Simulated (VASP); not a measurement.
# TePd (P6_3/mmc) in VASP: single point with PBEsol

Aim: the single point of TePd with PBEsol.

Everything below comes from runs of VASP 6.6.1. Logs are shortened: lines on timing, memory, paths and dates and some standing lists are left out, and cuts for length are marked.

## (1) The cell of the first run

It takes space group P6_3/mmc (No. 194, hexagonal). The conventional cell has a = 4.152 Å, b = 4.152 Å, c = 5.672 Å, α = 90.00°, β = 90.00°, γ = 120.00°. Within 3.8 Å of Te (site symmetry -6m2) lie 6 Pd at 2.79 Å and 6 Te at 3.71 Å. Pd (site symmetry -3m) has 6 Te at 2.79 Å and 2 Pd at 2.84 Å within 3.7 Å.

## (2) Single point, PBEsol

Input file INCAR:

```
PREC     = Accurate       # precision mode
ENCUT    = 500            # plane-wave cutoff, eV
EDIFF    = 1E-6           # SCF threshold, eV
ISMEAR   = 1              # smearing method
SIGMA    = 0.05           # smearing width, eV
LREAL    = F              # projectors in reciprocal space
LASPH    = T              # aspherical terms in the spheres
NELM     = 120            # most SCF steps
ALGO     = Normal         # electronic algorithm
ISIF     = 2              # what is computed and relaxed
LWAVE    = F              # write WAVECAR
LCHARG   = T              # write CHGCAR
GGA      = PS             # functional
LELF     = T              # ELF
LVHAR    = T            
NBANDS   = 24             # bands
GGA_COMPAT= F
```

Input file KPOINTS:

```
Automatic mesh
0
Gamma
  7 7 4
```

Input file POSCAR:

```
TePd
1.0
    4.1521000000      0.0000000000      0.0000000000
   -2.0760500000      3.5958240800      0.0000000000
    0.0000000000      0.0000000000      5.6719000000
Te Pd
2 2
Direct
    0.3333333333      0.6666666667      0.2500000000
    0.6666666667      0.3333333333      0.7500000000
    0.0000000000      0.0000000000      0.0000000000
    0.0000000000      0.0000000000      0.5000000000
```

Potentials or basis: VASP PAW PBE potentials, release 64 (Te, Pd).

Launch:

```console
$ cat potpaw_PBE.64/Te/POTCAR potpaw_PBE.64/Pd/POTCAR > POTCAR
$ mpirun -np 1 vasp_std > vasp.out
```

OUTCAR:

```text
PREC = Accurate
   ENCUT = 500
   EDIFF = 1E-6
   ISMEAR = 1
   LREAL = F
   LASPH = T
   NELM = 120
   ISIF = 2
   GGA = PS

 ion  position               nearest neighbor table
   1  0.333  0.667  0.250-   3 2.79   4 2.79   3 2.79   4 2.79   3 2.79   4 2.79
   2  0.667  0.333  0.750-   3 2.79   4 2.79   3 2.79   4 2.79   3 2.79   4 2.79
   3  0.000  0.000  0.000-   1 2.79   2 2.79   2 2.79   1 2.79   2 2.79   1 2.79   4 2.84   4 2.84

   4  0.000  0.000  0.500-   1 2.79   2 2.79   2 2.79   1 2.79   2 2.79   1 2.79   3 2.84   3 2.84

  LATTYP: Found a hexagonal cell.
 ALAT       =     4.1521000000
 C/A-ratio  =     1.3660316466

  Lattice vectors:

 A1 = (   4.1521000000,   0.0000000000,   0.0000000000)
 A2 = (  -2.0760500000,   3.5958240800,   0.0000000000)
 A3 = (   0.0000000000,   0.0000000000,   5.6719000000)

Analysis of symmetry for initial positions (statically):
=====================================================================
 Subroutine PRICEL returns:
 Original cell was already a primitive cell.

 Routine SETGRP: Setting up the symmetry group for a
 hexagonal supercell.

 Subroutine GETGRP returns: Found 24 space group operations
 (whereof 12 operations were pure point group operations)
 out of a pool of 24 trial point group operations.

The static configuration has the point symmetry D_3d.
 The point group associated with its full space group is D_6h.

Analysis of symmetry for dynamics (positions and initial velocities):
=====================================================================
 Subroutine PRICEL returns:
 Original cell was already a primitive cell.

 Routine SETGRP: Setting up the symmetry group for a
 hexagonal supercell.

 Subroutine GETGRP returns: Found 24 space group operations
 (whereof 12 operations were pure point group operations)
 out of a pool of 24 trial point group operations.

The dynamic configuration has the point symmetry D_3d.
 The point group associated with its full space group is D_6h.

 Subroutine INISYM returns: Found 24 space group operations
 (whereof 12 operations are pure point group operations),
 and found     1 'primitive' translations

----------------------------------------------------------------------------------------

                                     Primitive cell

  volume of cell :      84.6827

  direct lattice vectors                    reciprocal lattice vectors
     4.152100000  0.000000000  0.000000000     0.240841984  0.139050184  0.000000000
    -2.076050000  3.595824080  0.000000000     0.000000000  0.278100368  0.000000000
     0.000000000  0.000000000  5.671900000     0.000000000  0.000000000  0.176307763

  length of vectors
     4.152100000  4.152100001  5.671900000     0.278100368  0.278100368  0.176307763

  position of ions in fractional coordinates (direct lattice)
     0.333333333  0.666666667  0.250000000
     0.666666667  0.333333333  0.750000000
     0.000000000  0.000000000  0.000000000
     0.000000000  0.000000000  0.500000000

  ion indices of the primitive-cell ions
   primitive index   ion index
                 1           1
                 2           2
                 3           3
                 4           4

----------------------------------------------------------------------------------------

 KPOINTS: Automatic mesh

Automatic generation of k-mesh.
 Grid dimensions read from file:
 generate k-points for:    7    7    4

 Generating k-lattice:

  Cartesian coordinates                     Fractional coordinates (reciprocal lattice)
     0.034405998  0.019864312  0.000000000     0.142857143  0.000000000  0.000000000
     0.000000000  0.039728624  0.000000000     0.000000000  0.142857143  0.000000000
     0.000000000  0.000000000  0.044076941     0.000000000  0.000000000  0.250000000

  Length of vectors
     0.039728624  0.039728624  0.044076941

  Shift w.r.t. Gamma in fractional coordinates (k-lattice)
     0.000000000  0.000000000  0.000000000

 Subroutine IBZKPT returns following result:
 ===========================================

 Found     24 irreducible k-points:

 Following reciprocal coordinates:
            Coordinates               Weight
  0.000000  0.000000  0.000000      1.000000
  0.142857  0.000000  0.000000      6.000000
  0.285714  0.000000  0.000000      6.000000
  0.428571  0.000000  0.000000      6.000000
  0.142857  0.142857  0.000000      6.000000
  0.285714  0.142857  0.000000     12.000000
[... 16 lines left out ...]
  0.428571  0.142857  0.500000      6.000000
  0.285714  0.285714  0.500000      6.000000
   k-points           NKPTS =     24   k-points in BZ     NKDIM =     24   number of bands    NBANDS=     24
   number of dos      NEDOS =    301   number of ions     NIONS =      4
   total plane-waves  NPLWV =  37800
   dimension x,y,z NGX =    30 NGY =   30 NGZ =   42
   dimension x,y,z NGXF=    60 NGYF=   60 NGZF=   84
   ions per type =               2   2
   NGX,Y,Z   is equivalent  to a cutoff of  12.01, 12.01, 12.31 a.u.
   NGXF,Y,Z  is equivalent  to a cutoff of  24.02, 24.02, 24.62 a.u.
 SYSTEM =  unknown system
   PREC   = accura    normal or accurate (medium, high low for compatibility)
   ISTART =      0    job   : 0-new  1-cont  2-samecut
   ICHARG =      2    charge: 1-file 2-atom 10-const
   ISPIN  =      1    spin polarized calculation?
   LNONCOLLINEAR =      F non collinear calculations
   LSORBIT =      F    spin-orbit coupling
   LASPH  =      T    aspherical Exc in radial PAW
   ENCUT  =  500.0 eV  36.75 Ry    6.06 a.u.   7.57  7.57 10.34*2*pi/ulx,y,z
   NELM   =    120;   NELMIN=  2; NELMDL= -5     # of ELM steps
   EDIFF  = 0.1E-05   stopping-criterion for ELM
   LREAL  =      F    real-space projection
   EDIFFG = 0.1E-04   stopping-criterion for IOM
   NSW    =      0    number of steps for IOM
   IBRION =     -1    ionic relax: 0-MD 1-quasi-New 2-CG
   NFREE  =      0    steps in history (QN), initial steepest desc. (CG)
   ISIF   =      2    stress and relaxation
   ISYM   =      2    0-nonsym 1-usesym 2-fastsym
   POTIM  = 0.5000    time-step for ionic-motion
   TEBEG  =    0.0;   TEEND  =   0.0 temperature during run
   PSTRESS=    0.0 pullay stress
   NELECT =      32.0000    total number of electrons
   NUPDOWN=      -1.0000    fix difference up-down
   EMIN   =  10.00;   EMAX   =-10.00  energy-range for DOS
   EFERMI =   0.00;   METHOD = LEGACY
   ISMEAR =     1;   SIGMA  =   0.05  broadening in eV -4-tet -1-fermi 0-gaus
   EFERMI_NEDOS =   21; number of points for ismear=-14 and -15
   IALGO  =     38    algorithm
   IMIX   =      4    mixing-type and parameters
     AMIX     =   0.40;   BMIX     =  1.00
     AMIX_MAG =   1.60;   BMIX_MAG =  1.00
  volume/ion in A,a.u.               =      21.17       142.87
  Fermi-wavevector in a.u.,A,eV,Ry     =   1.183568  2.236619 19.059494  1.400833
  Thomas-Fermi vector in A             =   2.319800
   LORBIT       =      0    0 simple, 1 ext, 2 COOP (PROOUT), +10 PAW based schemes
   GGA     = PS    functional components
   LHFCALC =     F    Hartree Fock is set to
   AEXX    =    0.0000 exact exchange contribution
   IVDW    =     0    specifies the selected vdW correction
   LEPSILON=     F    determine dielectric tensor
   LRPA    =     F    only Hartree local field effects (RPA)
 non-spin polarized calculation
 Methfessel and Paxton  Order N= 1 SIGMA  =   0.05
  energy-cutoff  :      500.00
  volume of cell :       84.68
 maximum number of plane-waves:      2169
 NGX is ok and might be reduce to    30
   NGX = 15   NGY = 15   NGZ = 21

 number of electron      31.9999993 magnetization

 Free energy of the ion-electron system (eV)
  ---------------------------------------------------
  ext. energy  EPLUGINS =         0.00000000
  ---------------------------------------------------
  free energy    TOTEN  =       -20.50003927 eV

  energy without entropy =      -20.49977749  energy(sigma->0) =      -20.49995201

 E-fermi :   9.0348     XC(G=0): -11.2821

 val. band max:        8.8664063236   @ k =   0.4286   0.1429   0.2500
 cond. band min:       9.0584153135   @ k =   0.2857   0.1429   0.2500
 fundamental gap:      0.1920089900
 Fermi energy:         9.0347806147

 k-point     1 :       0.0000    0.0000    0.0000
  band No.  band energies     occupation
      1      -4.4339      2.00000
      2      -2.0478      2.00000
      3       2.5222      2.00000
      4       3.6059      2.00000
      5       3.6059      2.00000
      6       4.5470      2.00000
[... 16 lines left out ...]
     23      17.1076      0.00000
     24      17.1076      0.00000

 k-point     2 :       0.1429    0.0000    0.0000
  band No.  band energies     occupation
      1      -4.2492      2.00000
      2      -2.1129      2.00000
      3       2.7764      2.00000
      4       3.6710      2.00000
      5       3.7795      2.00000
      6       4.4594      2.00000
[... 16 lines left out ...]
     23      15.3844      0.00000
     24      16.0354      0.00000

 k-point     3 :       0.2857    0.0000    0.0000
  band No.  band energies     occupation
      1      -3.7464      2.00000
      2      -2.2881      2.00000
      3       3.4749      2.00000
      4       3.5665      2.00000
      5       3.7901      2.00000
      6       4.2922      2.00000
[... 16 lines left out ...]
     23      15.6268      0.00000
     24      16.8536      0.00000
[... 514 lines left out ...]
 k-point    23 :       0.4286    0.1429    0.5000
  band No.  band energies     occupation
      1      -2.7293      2.00000
      2      -2.7293      2.00000
      3       2.9223      2.00000
      4       2.9223      2.00000
      5       4.3056      2.00000
      6       4.3056      2.00000
[... 16 lines left out ...]
     23      16.9088      0.00000
     24      16.9088      0.00000

 k-point    24 :       0.2857    0.2857    0.5000
  band No.  band energies     occupation
      1      -2.7005      2.00000
      2      -2.7005      2.00000
      3       3.1736      2.00000
      4       3.1736      2.00000
      5       4.0658      2.00000
      6       4.0658      2.00000
[... 16 lines left out ...]
     23      17.0234      0.00000
     24      17.0234      0.00000

------------------------ aborting loop because EDIFF is reached ----------------------------------------

  FORCE on cell =-STRESS in cart. coord.  units (eV):
  Direction    XX          YY          ZZ          XY          YZ          ZX
  --------------------------------------------------------------------------------------
  -------------------------------------------------------------------------------------
  Total       -0.2921174     -0.2921174     -0.6546629      0.0000000      0.0000000      0.0000000
  in kB       -5.5267924     -5.5267924    -12.3860696      0.0000000      0.0000000      0.0000000
  external PRESSURE =      -7.8132181 kB  Pullay stress =       0.0000000 kB

 VOLUME and BASIS-vectors are now :
 -----------------------------------------------------------------------------
  energy-cutoff  :      500.00
  volume of cell :       84.68
      direct lattice vectors                 reciprocal lattice vectors
     4.152100000  0.000000000  0.000000000     0.240841984  0.139050184  0.000000000
    -2.076050000  3.595824080  0.000000000     0.000000000  0.278100368  0.000000000
     0.000000000  0.000000000  5.671900000     0.000000000  0.000000000  0.176307763

 POSITION                                       TOTAL-FORCE (eV/Angst)
 -----------------------------------------------------------------------------------
     -0.00000      2.39722      1.41797        -0.000000     -0.000000      0.000000
      2.07605      1.19861      4.25392         0.000000      0.000000      0.000000
      0.00000      0.00000      0.00000        -0.000000     -0.000000      0.000000
      0.00000      0.00000      2.83595        -0.000000     -0.000000      0.000000
 -----------------------------------------------------------------------------------
    total drift:                               -0.000000      0.000000     -0.000000

  FREE ENERGIE OF THE ION-ELECTRON SYSTEM (eV)
  ---------------------------------------------------
  free  energy   TOTEN  =       -20.5000392715 eV

  energy  without entropy=      -20.4997774921  energy(sigma->0) =      -20.49995201
```

Run time: 65 s. Hardware: 1 thread of Intel Xeon 8481C, shared host; peak memory 0.2 GiB.

Results:

| Item | Value |
| --- | --- |
| Free energy | -20.5000 eV |
| Pressure | -0.8 GPa |
| Band gap on the k mesh | zero (bands 16 and 17 overlap by 1.27 eV) |

Levels at points of the mesh, in eV from the Fermi level:
| k point | band 13 | band 14 | band 15 | band 16 | band 17 | band 18 | band 19 | band 20 |
| --- | --- | --- | --- | --- | --- | --- | --- | --- |
| (0.00, 0.00, 0.00) | -1.06 | -1.06 | -0.25 | 0.53 | 1.82 | 1.82 | 2.32 | 3.32 |
| (0.00, 0.00, 0.50) | -1.83 | -1.83 | 0.88 | 0.88 | 0.88 | 0.88 | 4.47 | 4.47 |

Caveat: the PAW data sets were made with another functional, which shifts forces and pressure a little; spin-orbit coupling is left out, which moves the levels of the heavy elements.

The gap in the log of VASP goes by the Fermi energy; the results here count the filled bands.